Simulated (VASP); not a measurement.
ZrMnCu2S4, 8 atoms in the cell. The typed cell holds 8 atoms: a = 4.735 Å, b = 6.215 Å, c = 6.522 Å, α = 115.05°, β = 111.28°, γ = 90.05°. The cell comes from a database or a generator and needn't be the stable form of this composition.

| Quantity | Value |
| --- | --- |
| Program | VASP 6.6.1 |
| Task | single point |
| Functional | PBE |
| Potentials or basis | VASP PAW PBE potentials, release 64 (Zr_sv, Cu, Mn_pv, S) |
| Cutoff | 520 eV |
| k mesh | 6 × 5 × 5 |
| Occupations | fermi-dirac, width 0.05 eV |
| Spin | collinear spin, ferromagnetic start |
| Starting moments | [0.0, 0.6, 0.6, 4.0, 0.0, 0.0, 0.0, 0.0] μB |
| Further INCAR settings | ALGO = Normal; EDIFF = 1e-07; NBANDS = 50 |

Potentials or basis: VASP PAW PBE potentials, release 64 (Zr_sv, Cu, Mn_pv, S).

Launch:

```sh
$ cat potpaw_PBE.64/Zr_sv/POTCAR potpaw_PBE.64/Cu/POTCAR potpaw_PBE.64/Mn_pv/POTCAR potpaw_PBE.64/S/POTCAR > POTCAR
$ mpirun -np 1 vasp_std > vasp.out
```

Hardware: 1 thread of Intel(R) Xeon(R) Platinum 8488C (Sapphire Rapids) (shared host).

**Question.** How long does it take, and how much memory?

**Answer.** Wall time 23 min on 1 thread of Intel(R) Xeon(R) Platinum 8488C (Sapphire Rapids), with other jobs on the host, peak memory 0.98 GiB. Counts: scf iterations 20, k points 76.
